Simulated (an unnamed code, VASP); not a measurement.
**MgTe: VASP beside the unnamed code**

Wanted: the spread between two codes on one cell, functional and k mesh. The cell is taken from a series of runs on this material, whose earlier steps may have relaxed, scaled, displaced or heated it; both programs get it as it stands.

Method: plane waves, with VASP 6.6.1 beside it; LDA, in the unnamed code.

### Step 1. Starting point

Symmetry: I4/mmm, No. 139, tetragonal system. The conventional cell has a = 4.134 Å, b = 4.134 Å, c = 5.875 Å, α = 90.00°, β = 90.00°, γ = 90.00°. Mg has 6 Te at 2.92 to 2.94 Å nearest. Nearest to Te lie 6 Mg at 2.92 to 2.94 Å. Farther neighbours and most contacts between anions are not listed.

### Step 2. VASP: single point, LDA

A single point takes one fixed geometry, so differences don't come from the geometry; what else differs is listed under the comparison.

Lines of VASP's logs that name or quote its potential files are left out.

Contents of INCAR:

```
PREC = Accurate
ENCUT = 520
EDIFF = 1E-6
ISMEAR = 0
SIGMA = 0.01
LREAL = F
LASPH = T
NELM = 60
ALGO = Normal
ISIF = 2
LWAVE = F
LCHARG = T
GGA = CA
LELF = T
LVHAR = T
NBANDS = 11
```

Contents of POSCAR:

```
MgTe
1.0
    0.0000000000      2.9229072283      2.9375217644
    2.9229072283      0.0000000000      2.9375217644
    2.9229072283      2.9229072283      0.0000000000
Mg Te
1 1
Direct
    0.0000000000      0.0000000000      0.0000000000
    0.5000000000      0.5000000000      0.5000000000
```

Contents of KPOINTS:

```
regular mesh
0
Gamma
  8 8 8
```

Potentials, in the order of the species: Mg and Te (LDA family, release 64).

Run with:

```console
mpirun -np 1 vasp_std > vasp.out
```

Numbers of over 12 decimals in the logs are rounded to 6 here.

The log of the run:

```text
[banner, memory and clock lines left out]
POSCAR found type information on POSCAR MgTe
 POSCAR found :  2 types and       2 ions
 LDA part: xc-table for (Slater(with rela. corr.)+CA(PZ))
 , standard interpolation
 POSCAR, INCAR and KPOINTS ok, starting setup
 FFT: planning ... GRIDC
 FFT: planning ... GRID_SOFT
 FFT: planning ... GRID
 WAVECAR not read
 entering main loop
N       E                     dE             d eps       ncg     rms          rms(c)
DAV:   1     0.198479508482E+02    0.19848E+02   -0.30365E+03  1298   0.555E+02
DAV:   2    -0.627264198851E+01   -0.26121E+02   -0.24564E+02  1697   0.821E+01
DAV:   3    -0.754526440474E+01   -0.12726E+01   -0.12706E+01  1636   0.197E+01
DAV:   4    -0.755741150616E+01   -0.12147E-01   -0.12146E-01  1554   0.235E+00
DAV:   5    -0.755762622114E+01   -0.21471E-03   -0.21471E-03  1558   0.298E-01    0.346E+00
DAV:   6    -0.737631925740E+01    0.18131E+00   -0.25461E-01  1417   0.178E+00    0.228E+00
DAV:   7    -0.733314943677E+01    0.43170E-01   -0.17034E-01  1469   0.149E+00    0.820E-01
DAV:   8    -0.733112514777E+01    0.20243E-02   -0.75977E-03  1432   0.442E-01    0.255E-01
DAV:   9    -0.733106879007E+01    0.56358E-04   -0.37655E-04  1536   0.108E-01    0.747E-02
DAV:  10    -0.733106370122E+01    0.50888E-05   -0.22504E-05  1454   0.239E-02    0.348E-02
DAV:  11    -0.733106275835E+01    0.94287E-06   -0.58374E-06  1521   0.990E-03
   1 F= -.73310628E+01 E0= -.73310628E+01  d E =-.414245E-18
```

Parts of OUTCAR (step 2):

```text
 ion  position               nearest neighbor table
   1  0.000  0.000  0.000-   2 2.92   2 2.92   2 2.92   2 2.92   2 2.94   2 2.94
   2  0.500  0.500  0.500-   1 2.92   1 2.92   1 2.92   1 2.92   1 2.94   1 2.94

----------------------------------------------------------------------------------------

  volume of cell :      50.1928

  direct lattice vectors                    reciprocal lattice vectors
     0.000000000  2.922907228  2.937521764    -0.171062562  0.171062562  0.170211505
     2.922907228  0.000000000  2.937521764     0.171062562 -0.171062562  0.170211505
     2.922907228  2.922907228  0.000000000     0.171062562  0.171062562 -0.170211505

 Following reciprocal coordinates:
            Coordinates               Weight
  0.000000  0.000000  0.000000      1.000000
  0.125000 -0.000000  0.000000      8.000000
  0.250000 -0.000000  0.000000      8.000000
  0.375000 -0.000000  0.000000      8.000000
  0.500000 -0.000000  0.000000      4.000000
  0.125000  0.125000  0.000000      2.000000
  0.250000  0.125000  0.000000      8.000000
  0.375000  0.125000  0.000000      8.000000
  0.500000  0.125000  0.000000      8.000000
 -0.375000  0.125000  0.000000      8.000000
 -0.250000  0.125000  0.000000      8.000000
 -0.125000  0.125000  0.000000      4.000000
  0.250000  0.250000  0.000000      2.000000
  0.375000  0.250000  0.000000      8.000000
  0.500000  0.250000  0.000000      8.000000
 -0.375000  0.250000  0.000000      8.000000
 -0.250000  0.250000  0.000000      4.000000
  0.375000  0.375000  0.000000      2.000000
  0.500000  0.375000  0.000000      8.000000
 -0.375000  0.375000  0.000000      4.000000
  0.500000  0.500000  0.000000      1.000000
  0.125000  0.000000  0.125000      4.000000
  0.250000 -0.000000  0.125000     16.000000
  0.375000 -0.000000  0.125000     16.000000
 [... further k-points ...]
   k-points           NKPTS =     59   k-points in BZ     NKDIM =     59   number of bands    NBANDS=     11
   number of dos      NEDOS =    301   number of ions     NIONS =      2
[...]
k-point     8 :       0.3750    0.1250    0.0000
  band No.  band energies     occupation
      1      -5.9085      2.00000
      2       0.8465      2.00000
      3       3.8931      2.00000
      4       3.9943      2.00000
      5       8.2116      0.00000
      6       9.4168      0.00000
      7      10.5772      0.00000
      8      11.4027      0.00000
      9      12.6343      0.00000
     10      14.7114      0.00000
     11      14.9160      0.00000

 k-point     9 :       0.5000    0.1250    0.0000
  band No.  band energies     occupation
      1      -5.5590      2.00000
      2      -0.0105      2.00000
      3       3.5358      2.00000
      4       4.0491      2.00000
      5       8.1417      0.00000
      6       9.2184      0.00000
      7       9.9180      0.00000
      8      12.3727      0.00000
      9      13.3321      0.00000
     10      15.7266      0.00000
     11      16.1142      0.00000

 k-point    10 :      -0.3750    0.1250    0.0000
  band No.  band energies     occupation
      1      -5.6384      2.00000
      2       0.1661      2.00000
      3       3.3704      2.00000
      4       4.2953      2.00000
      5       8.4875      0.00000
      6       9.2094      0.00000
      7       9.6589      0.00000
      8      12.4429      0.00000
      9      13.7035      0.00000
     10      14.0082      0.00000
     11      15.7536      0.00000

 [... further k-points ...]

------------------------ aborting loop because EDIFF is reached ----------------------------------------

  FORCE on cell =-STRESS in cart. coord.  units (eV):
  Direction    XX          YY          ZZ          XY          YZ          ZX
  --------------------------------------------------------------------------------------
  augment   -27.16488   -27.16488   -27.15673    -0.00001    -0.00001    -0.00001
  -------------------------------------------------------------------------------------
  Total       -0.0778366     -0.0778366     -0.1984038      0.0000000      0.0000000      0.0000000
  in kB       -2.4845815     -2.4845815     -6.3331453      0.0000000      0.0000000      0.0000000
  external PRESSURE =      -3.7674361 kB  Pullay stress =       0.0000000 kB

 VOLUME and BASIS-vectors are now :
 -----------------------------------------------------------------------------
  energy-cutoff  :      520.00
  volume of cell :       50.19
      direct lattice vectors                 reciprocal lattice vectors
     0.000000000  2.922907228  2.937521764    -0.171062562  0.171062562  0.170211505
     2.922907228  0.000000000  2.937521764     0.171062562 -0.171062562  0.170211505
     2.922907228  2.922907228  0.000000000     0.171062562  0.171062562 -0.170211505

 POSITION                                       TOTAL-FORCE (eV/Angst)
 -----------------------------------------------------------------------------------
      0.00000      0.00000      0.00000        -0.000000      0.000000     -0.000000
      2.92291      2.92291      2.93752         0.000000     -0.000000      0.000000
 -----------------------------------------------------------------------------------
    total drift:                               -0.000000     -0.000000      0.000000

  FREE ENERGIE OF THE ION-ELECTRON SYSTEM (eV)
  ---------------------------------------------------
  free  energy   TOTEN  =        -7.3310627583 eV

  energy  without entropy=       -7.3310627583  energy(sigma->0) =       -7.33106276

[... 14 further parts left out ...]
```

The run ends at a pressure of -0.38 GPa.

### Step 3. The unnamed code: single point, LDA

The unnamed code runs on its default PAW (the set named soft_2) files.

The same cell, functional (in two slightly different forms), mesh and smearing now go to the unnamed code, which takes its cutoff from its data sets.

Contents of input.yaml:

```yaml
crystal:
  lattice:
    - [0.0, 2.9229072283, 2.9375217644]
    - [2.9229072283, 0.0, 2.9375217644]
    - [2.9229072283, 2.9229072283, 0.0]
  atoms:
    - { symbol: Mg, position: [0.0, 0.0, 0.0] }
    - { symbol: Te, position: [0.5, 0.5, 0.5] }
kpoints:
  mp_grid: { grid: [8, 8, 8] }
hamiltonian:
  xc: lda
scf:
  occupations: { method: gaussian, width: 0.01 }
  n_extra_bands: 6
output:
  forces: true
  stress: true
  eigenvalues: true
  eigenstates:
    kpoints:
      - [0.0, 0.5, 0.5]
      - [0.5, 0.0, 0.5]
      - [0.5, 0.5, 0.0]
      - [0.0, -0.064499168, 0.064499168]
      - [-0.064499168, 0.0, 0.064499168]
      - [-0.064499168, 0.064499168, 0.0]
      - [-0.064499168, -0.128998337, -0.064499168]
      - [-0.064499168, -0.064499168, -0.128998337]
      - [-0.128998337, -0.064499168, -0.064499168]
  write_potential: true
  volumetric_format: npy
```

Run with:

```console
dft run input.yaml --threads 2 --pin off --max-ram 5120MiB --backend cpu --events-out ev --progress --plain --runs-dir out
```

The log of the run:

```text
scf.n_extra_bands = 6 over 13 filled bands (N_el = 26.0): the run solves 19 bands
Engine: dft, x86_64-unknown-linux-gnu
Pseudopotentials: kind: paw
Pseudopotential: Mg, paw, valence charge 10, recommended cutoff 420 eV (normal), Mg.paw
Pseudopotential: Te, paw, valence charge 16, recommended cutoff 420 eV (normal), Te.paw
Functional definition: SPW92
  exchange = slater_x
  correlation = pw_c
Crystal: 2 atoms, lattice volume = 50.193 Å³
Basis set: ecut = 420 eV, 949 PW (Γ)
Bands: 19, of which v1, the nominal top of the filled ones, is band 13 counted from 1 (12 counted from 0)
Symmetry: 16 space group operations
Space group: I4/mmm (ITA 139), of the structure as read, at distance tolerance 3.7e-5 Å
k-points: 59 of 512
Non-local potential: Mg, projectors of the file, l = 0: 3, l = 1: 2, l = 2: 1
Non-local potential: Te, projectors of the file, l = 0: 2, l = 1: 2, l = 2: 2, l = 3: 2
PAW form: soft (Blöchl's): semilocal exchange-correlation on the pseudo side does not see the compensation charge
PAW frozen core: Mg, regenerated for the run's functional, and the local potential with it (the file was generated under x = pbe(κ = 0.804, μ = 0.219515), c = pbe(β = 0.066725))
PAW frozen core: Te, regenerated for the run's functional, and the local potential with it (the file was generated under x = pbe(κ = 0.804, μ = 0.219515), c = pbe(β = 0.066725))
PAW one-centre angular grid: Mg, 110 points (default); XC on 64 Gauss nodes
PAW one-centre angular grid: Te, 590 points (default); XC on 64 Gauss nodes
Initial density: superposition of atomic densities (neutral atoms: chi_scale 0, normalization atom), corrected by the library's trained network
Initial wavefunctions: pseudopotential atomic-orbital guess
Functional: x = slater, c = lda
SCF iter   1: F=—  HF=-8730.503545 eV  |F-HF|=—  |Δ(HF+E_count)|=         —  Δρ=5.44e-3  dr2=5.05e-3  ethr=1.77e-3  ⟨swp⟩=6.1  Hψ=5839  notcnv=0
preconditioner: auto → none  [insulator: Δε(μ)=0.351 eV  Ē_g=11.117 eV  σ=0.010 eV  W_gap=1.00  n_scr=14 (ndim 8)  ℏωp=14.8 eV  f_vac=0.000  D(μ)=0.00/eV (n_scr^D=0)  ε∞_Penn≈2.8]
SCF iter   2: F=—  HF=-8730.498093 eV  |F-HF|=—  |Δ(HF+E_count)|=   5.45e-3  Δρ=2.22e-3  dr2=1.05e-3  ethr=1.94e-5  ⟨swp⟩=2.0  Hψ=2624  notcnv=0  defer=90
SCF iter   3: F=—  HF=-8730.497802 eV  |F-HF|=—  |Δ(HF+E_count)|=   2.91e-4  Δρ=4.57e-4  dr2=1.47e-4  ethr=4.04e-6  ⟨swp⟩=2.0  Hψ=2062  notcnv=0  defer=90
SCF iter   4: F=—  HF=-8730.497736 eV  |F-HF|=—  |Δ(HF+E_count)|=   6.61e-5  Δρ=1.70e-4  dr2=7.34e-6  ethr=5.65e-7  ⟨swp⟩=2.0  Hψ=1783  notcnv=0  defer=90
SCF iter   5: F=—  HF=-8730.497735 eV  |F-HF|=—  |Δ(HF+E_count)|=   1.43e-6  Δρ=3.15e-5  dr2=6.55e-7  ethr=2.82e-8  ⟨swp⟩=2.5  Hψ=1768  notcnv=0  defer=90
SCF iter   6: F=-8730.497734 eV  HF=-8730.497735 eV  |F-HF|=1.25e-8  |Δ(HF+E_count)|=   2.83e-7  Δρ=3.85e-6  dr2=8.93e-9  ethr=3.85e-10  ⟨swp⟩=13.1  Hψ=8227  notcnv=0
SCF 1 converged in 6 iterations: F = -8730.497734 eV  dr2 = 8.93e-9
  greatest PAW one-centre occupation: 1.000 electrons in one spin orbital (limit 2), on the Mg atom at site 0 (counted from 0), in its partial waves of l = 0
NSCF: frozen V_eff on 9 k-points
SCF converged after 6 iterations
Free energy (F): -8730.497734 eV
Harris-Foulkes:  -8730.497735 eV  (|F-HF|=1.25e-8)
Internal energy: -8730.497734 eV  (E = F + TS)
E sigma→0 (E₀):  -8730.497734 eV
Fermi energy:    8.220847 eV
--- Per-component energies (eV) ---
  E_band       = -590.726257
  E_kinetic    = 259.713602
  E_local      = -2737.114777  (includes V_loc(G=0)·N_el)
  E_nonlocal   = -207.958809
  E_hartree    = 1325.860295
  E_xc         = -153.699027
  E_vxc        = -143.703198  (∫ρ·V_xc dr)
  E_paw        = -4782.451959  (= ΣΔE_a)
  E_vpaw       = -413.378391  (= ΣTr[D̂ρ^β])
  E_aug_tail   = -0.000208  (compensation charges beyond the density's cutoff)
  E_ewald      = -2435.675991
  E_core_change = 0.829141  (= ΣΔE_core)
  E_smearing   = -0.000000  (= −TS)
  E_closure    = -0.000000  (closes the sum)
  Σ components = -8730.497734   (vs F -8730.497734, Δ=0.00e0)
--- Forces (eV/Å), atoms counted from 1 ---
  atom   1  Mg    -0.00000000     0.00000000     0.00000000
  atom   2  Te     0.00000000     0.00000000     0.00000000
  max |Σ_I F_I| component: 1.89e-29 eV/Å
--- Stress (GPa, compression-positive) ---
       -0.128842       0.000000       0.000000
        0.000000      -0.128842       0.000000
        0.000000       0.000000      -0.508927
  P = ⅓ Tr σ = -0.2555 GPa (-2.555 kbar)
--- Band table (eV; the first three rows and the last of 59) ---
  k-point 0: bands = [... 9 lower, -3.7264, 8.0126, 8.0126, 8.0422, 10.3226, 14.0118, 14.0540, 14.0540, ... 2 higher]
  k-point 1: bands = [... 9 lower, -3.5883, 6.7529, 7.9171, 7.9300, 11.2123, 13.8780, 14.1989, 14.2403, ... 2 higher]
  k-point 2: bands = [... 9 lower, -3.2105, 4.9260, 7.7129, 7.7146, 11.4904, 13.3971, 13.4528, 14.6694, ... 2 higher]
  k-point 58: bands = [... 9 lower, -2.1432, 3.6957, 6.1085, 6.1085, 8.4280, 10.9959, 18.2816, 18.2816, ... 2 higher]
```

Elapsed: 1.6 s, on 2 threads of Intel Xeon Platinum 8375C at 2.90GHz (Ice Lake), shared host; peak memory 0.39 GiB.

The run ends at a pressure of -0.26 GPa.

### Step 4. Differences

Known differences besides the potentials themselves: the two LDA forms differ slightly; the data sets hold 26 valence electrons in the unnamed code (on its default PAW (the set named soft_2) files) and 8 in VASP; the cutoff is 420 eV in the unnamed code and 520 eV in VASP; VASP's log shows a relativistic correction to its local exchange, the unnamed code's none. Total energies have different zeros and are not compared.

Both answers:

```
              quantity  unnamed  VASP  difference
        pressure (GPa)   -0.26  -0.38       +0.12
gap on the k mesh (eV)   0.357  0.340      +0.018
```

A gap on the mesh is an upper bound, since the band edges may lie between its points.

### Step 5. What came out

- difference in gap on the k mesh (single point, LDA): 0.018 eV

What this shows: The difference in gap on the k mesh is 0.018 eV (single point, LDA), within the 0.08 eV picked in this series as the mark of a large difference. The data sets hold unlike numbers of valence electrons (26 in the unnamed code and 8 in VASP), so part of the differences may come from the potentials. How closely two codes agree says nothing of how well the functional describes the real material.

[Lines on the potential files, build, host, timing and source positions are cut from VASP's logs without a mark.]

[Logs are printed without paths, hosts, clocks, repeated set-up lines and the standing remarks that a program may print on its own settings, such as how far it seeks lower states.]

[Hosts, paths, dates, database ids (printed as entryN), source tags and the programs' standing remarks are cut or masked in the printed files.]

[VASP runs that did not converge can be left out without a line of their own.]
